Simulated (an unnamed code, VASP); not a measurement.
# Co3Sn2S2: VASP beside the unnamed code

Aim: how closely do two programs agree when they are given the same cell, functional and k mesh? The cell is taken from a series of VASP runs on this material, whose earlier steps may have relaxed, scaled or displaced it; both programs get it as it stands.

Calculated with the unnamed code; plane waves, with VASP 6.6.1 beside it; single point at PBE, single point at PBEsol and single point at PBEsol, DFT+U.

**1. Set-up**

It takes space group R-3m (No. 166, trigonal). Conventional cell: a = 5.357 Å, b = 5.357 Å, c = 13.127 Å, α = 90.00°, β = 90.00°, γ = 120.00°. Nearest to Sn lie 6 Co at 2.68 Å and 6 S at 3.16 Å. Nearest to Sn lie 6 Co at 2.68 Å and 2 S at 2.85 Å. Nearest to Co lie 2 S at 2.17 Å. S has 3 Co at 2.17 Å and 4 Sn at 2.85 to 3.16 Å nearest. Farther neighbours and most contacts between anions are not listed.

**2. VASP: single point, PBE**

A single point gives forces, pressure and levels at one fixed geometry, so differences don't come from the geometry; what else differs is listed under the comparison.

Lines of VASP's logs that name or quote its potential files are left out.

Contents of INCAR:

```
SYSTEM = Co3Sn2S2
PREC = Accurate
ENCUT = 400
EDIFF = 1E-06
NELM = 150
ISMEAR = 1
SIGMA = 0.15
LREAL = .FALSE.
ALGO = Normal
GGA = PE
NBANDS = 45
ISPIN = 2
MAGMOM = 0 0 2 2 2 0 0
LMAXMIX = 4
LORBIT = 11
LWAVE = .FALSE.
LCHARG = .FALSE.
KPAR = 4
```

Contents of POSCAR:

```
Co3Sn2S2
1.0
    2.6786950000      1.5465452793      4.3758000000
   -2.6786950000      1.5465452793      4.3758000000
    0.0000000000     -3.0930905587      4.3758000000
Sn Co S
2 3 2
Direct
    0.0000000000      0.0000000000      0.0000000000
    0.5000000000      0.5000000000      0.5000000000
    0.0000000000      0.5000000000      0.0000000000
    0.5000000000      0.0000000000      0.0000000000
    0.0000000000      0.0000000000      0.5000000000
    0.7170000000      0.7170000000      0.7170000000
    0.2830000000      0.2830000000      0.2830000000
```

Contents of KPOINTS:

```
Automatic mesh
0
Gamma
8 8 8
0 0 0
```

Potentials, in the order of the species: Sn_d, Co and S (PBE family, release 64).

On the command line:

```console
mpirun -np 4 vasp_std
```

Numbers of over 12 decimals in the logs are rounded to 6 here.

Output:

```text
[banner, memory and clock lines left out]
running    4 mpi-ranks, on    1 nodes
 distrk:  each k-point on    1 cores,    4 groups
 distr:  one band on    1 cores,    1 groups

 POSCAR found type information on POSCAR SnCoS
 POSCAR found :  3 types and       7 ions
 LDA part: xc-table for (Slater+PW92), standard interpolation
 POSCAR, INCAR and KPOINTS ok, starting setup
 FFT: planning ... GRIDC
 FFT: planning ... GRID_SOFT
 FFT: planning ... GRID
 WAVECAR not read
 entering main loop
       N       E                     dE             d eps       ncg     rms          rms(c)
DAV:   1     0.617411184440E+03    0.61741E+03   -0.25050E+04 11952   0.179E+03
DAV:   2     0.565299068173E+02   -0.56088E+03   -0.53562E+03 11700   0.484E+02
DAV:   3    -0.356699177314E+02   -0.92200E+02   -0.88003E+02 12619   0.183E+02
DAV:   4    -0.414984155998E+02   -0.58285E+01   -0.57347E+01 13607   0.484E+01
DAV:   5    -0.416885263352E+02   -0.19011E+00   -0.18992E+00 15065   0.845E+00    0.231E+01
DAV:   6    -0.480707286939E+02   -0.63822E+01   -0.44754E+01 13618   0.771E+01    0.280E+01
DAV:   7    -0.393235481289E+02    0.87472E+01   -0.22845E+01 13566   0.664E+01    0.809E+00
DAV:   8    -0.394299912648E+02   -0.10644E+00   -0.30137E+00 14545   0.983E+00    0.402E+00
DAV:   9    -0.394139064243E+02    0.16085E-01   -0.33134E-01 13843   0.553E+00    0.169E+00
DAV:  10    -0.394164376061E+02   -0.25312E-02   -0.31248E-02 15676   0.130E+00    0.104E+00
DAV:  11    -0.394217633967E+02   -0.53258E-02   -0.13797E-02 17026   0.998E-01    0.474E-01
DAV:  12    -0.394229361973E+02   -0.11728E-02   -0.43154E-03 16256   0.519E-01    0.177E-01
DAV:  13    -0.394230468927E+02   -0.11070E-03   -0.59517E-04 13198   0.171E-01    0.884E-02
DAV:  14    -0.394230495714E+02   -0.26787E-05   -0.47923E-05 15817   0.432E-02    0.416E-02
DAV:  15    -0.394230553658E+02   -0.57944E-05   -0.17288E-05 13968   0.343E-02    0.135E-02
DAV:  16    -0.394230566104E+02   -0.12447E-05   -0.28476E-06 10436   0.142E-02    0.404E-03
DAV:  17    -0.394230566467E+02   -0.36234E-07   -0.32346E-07  7275   0.507E-03
   1 F= -.39423057E+02 E0= -.39425569E+02  d E =0.753567E-02  mag=     1.0180
```

Hardware: 4 MPI ranks of Intel Xeon Platinum 8488C (Sapphire Rapids), shared host.

OUTCAR, selected parts (step 2):

```text
ion  position               nearest neighbor table
   1  0.000  0.000  0.000-   3 2.68   4 2.68   3 2.68   4 2.68   5 2.68   5 2.68   6 3.16   7 3.16
                             6 3.16   7 3.16   6 3.16   7 3.16
   2  0.500  0.500  0.500-   5 2.68   5 2.68   4 2.68   3 2.68   3 2.68   4 2.68   6 2.85   7 2.85

  LATTYP: Found a trigonal (rhomboedric) cell.
 ALAT       =     5.3586224763
 COS(alpha) =     0.5002299723

 Subroutine GETGRP returns: Found 12 space group operations
 (whereof 12 operations were pure point group operations)

The static configuration has the point symmetry D_3d.

 Found     65 irreducible k-points:

   k-points           NKPTS =     65   k-points in BZ     NKDIM =     65   number of bands    NBANDS=     45

   dimension x,y,z NGX =    36 NGY =   36 NGZ =   36
   dimension x,y,z NGXF=    72 NGYF=   72 NGZF=   72

   ENCUT  =  400.0 eV  29.40 Ry    5.42 a.u.   8.74  8.74  8.74*2*pi/ulx,y,z

   NELECT =      67.0000    total number of electrons

 k-points in reciprocal lattice and weights: Automatic mesh
   0.00000000  0.00000000  0.00000000       0.002
   0.12500000  0.00000000  0.00000000       0.012
   0.25000000  0.00000000  0.00000000       0.012
   0.37500000  0.00000000  0.00000000       0.012
   0.50000000  0.00000000  0.00000000       0.006
   0.12500000  0.12500000  0.00000000       0.012
   0.25000000  0.12500000  0.00000000       0.023
   0.37500000  0.12500000  0.00000000       0.023
   0.50000000  0.12500000  0.00000000       0.023
[...]
-0.37500000  0.50000000  0.37500000       0.012
   0.50000000  0.50000000  0.50000000       0.002

 average (electrostatic) potential at core
       1 -97.5325       2 -97.4174       3 -78.7267       4 -78.7267       5 -78.7267
       6 -82.9236       7 -82.9236

 E-fermi :   9.7548

 spin component 1
 k-point     1 :       0.0000    0.0000    0.0000
  band No.  band energies     occupation
    ...
     32       8.8224      1.00000
     33       8.8224      1.00000
     34       9.4248      1.00398
     35       9.7205      0.68771
     36       9.7205      0.68771
     37       9.8622      0.03461
     38      10.3731     -0.00000
     39      13.1385      0.00000
     40      13.1385      0.00000
     41      13.5999      0.00000
    ...

 k-point     2 :       0.1250    0.0000    0.0000
  band No.  band energies     occupation
    ...
     31       8.7531      1.00000
     32       8.8545      1.00000
     33       8.8667      1.00000
     34       9.4785      1.01287
     35       9.7331      0.62073
     36       9.7821      0.34871
     37      10.2135     -0.00007
     38      10.4811     -0.00000
     39      12.7947      0.00000
     40      12.9177      0.00000
    ...

 k-point     3 :       0.2500    0.0000    0.0000
  band No.  band energies     occupation
    ...
     31       8.7254      1.00000
     32       8.8482      1.00000
     33       8.9566      1.00000
     34       9.6723      0.89615
     35       9.6736      0.89185
     36      10.0110     -0.01821
     37      10.6108     -0.00000
     38      11.2405     -0.00000
     39      12.3564     -0.00000
     40      12.6093     -0.00000
    ...

 k-point     4 :       0.3750    0.0000    0.0000
  band No.  band energies     occupation
    ...
     30       8.6766      1.00000
     31       8.7547      1.00000
     32       8.7725      1.00000
     33       9.1470      1.00000
     34       9.6328      0.99335
     35       9.8485      0.06905
     36      10.4273     -0.00000
     37      10.5388     -0.00000
     38      12.1226     -0.00000
     39      12.1302     -0.00000
    ...

 k-point     5 :       0.5000    0.0000    0.0000
  band No.  band energies     occupation
    ...
     29       8.5908      1.00000
     30       8.6222      1.00000
     31       8.7319      1.00000
     32       8.8121      1.00000
     33       9.3002      1.00008
     34       9.7650      0.44251
     35       9.9037     -0.02434
     36      10.1600     -0.00045
     37      11.0791     -0.00000
     38      11.6250     -0.00000
    ...

 k-point     6 :       0.1250    0.1250    0.0000
  band No.  band energies     occupation
    ...
     30       8.4296      1.00000
     31       8.7527      1.00000
     32       8.8412      1.00000
     33       8.8689      1.00000
     34       9.4504      1.00726
     35       9.8361      0.10775
     36       9.9198     -0.03265
     37      10.1665     -0.00036
     38      10.6028     -0.00000
     39      12.5460     -0.00000
    ...

  Total        0.4019529      0.4019529     -0.0544888      0.0000000      0.0000000     -0.0000000
  in kB        5.9209466      5.9209466     -0.8026449      0.0000000      0.0000000     -0.0000000
  external PRESSURE =       3.6797494 kB  Pullay stress =       0.0000000 kB

  energy-cutoff  :      400.00
  volume of cell :      108.77
      direct lattice vectors                 reciprocal lattice vectors
     2.678695000  1.546545279  4.375800000     0.186658056  0.107767079  0.076176547
    -2.678695000  1.546545279  4.375800000    -0.186658056  0.107767079  0.076176547
     0.000000000 -3.093090559  4.375800000     0.000000000 -0.215534157  0.076176547

 POSITION                                       TOTAL-FORCE (eV/Angst)
 -----------------------------------------------------------------------------------
      0.00000      0.00000      0.00000         0.000000      0.000000     -0.000000
      0.00000     -0.00000      6.56370         0.000000      0.000000     -0.000000
     -1.33935      0.77327      2.18790         0.000000      0.000000     -0.000000
      1.33935      0.77327      2.18790         0.000000      0.000000     -0.000000
      0.00000     -1.54655      2.18790        -0.000000      0.000000     -0.000000
      0.00000     -0.00000      9.41235         0.000000     -0.000000      0.492744
      0.00000     -0.00000      3.71505         0.000000      0.000000     -0.492744
 -----------------------------------------------------------------------------------
    total drift:                               -0.000000      0.000000      0.000000

  FREE ENERGIE OF THE ION-ELECTRON SYSTEM (eV)
  ---------------------------------------------------
  free  energy   TOTEN  =       -39.4230566467 eV

  energy  without entropy=      -39.4305923209  energy(sigma->0) =      -39.42556854

 total charge
# of ion       s       p       d       tot
------------------------------------------
    1        1.171   1.024  10.037  12.232
    2        1.177   1.044  10.044  12.265
    3        0.402   0.528   7.489   8.419
    4        0.402   0.528   7.489   8.419
    5        0.402   0.528   7.489   8.419
    6        1.344   2.343   0.000   3.687
    7        1.344   2.343   0.000   3.687
--------------------------------------------------
tot          6.242   8.339  42.548  57.129

 magnetization (x)
# of ion       s       p       d       tot
------------------------------------------
    1        0.007  -0.022  -0.004  -0.019
    2        0.018  -0.026  -0.004  -0.011
    3       -0.000  -0.006   0.358   0.352
    4       -0.000  -0.006   0.358   0.352
    5       -0.000  -0.006   0.358   0.352
    6       -0.000   0.011   0.000   0.011
    7       -0.000   0.011   0.000   0.011
--------------------------------------------------
tot          0.023  -0.044   1.067   1.046

[... 6 further parts left out ...]
```

The magnetic state follows from one typed start and may not be the lowest. LASPH is off, so gradient terms of the non-spherical density inside the spheres are left out; for open d or f shells this can shift gaps and moments.

(Part 1 of 3 ends here.)

[Lines on the potential files, build, host, timing and source positions are cut from VASP's logs without a mark.]

[Logs are printed without paths, hosts, clocks, repeated set-up lines and the standing remarks that a program may print on its own settings, such as how far it seeks lower states.]

[Hosts, paths, dates, database ids (printed as entryN), source tags and the programs' standing remarks are cut or masked in the printed files.]
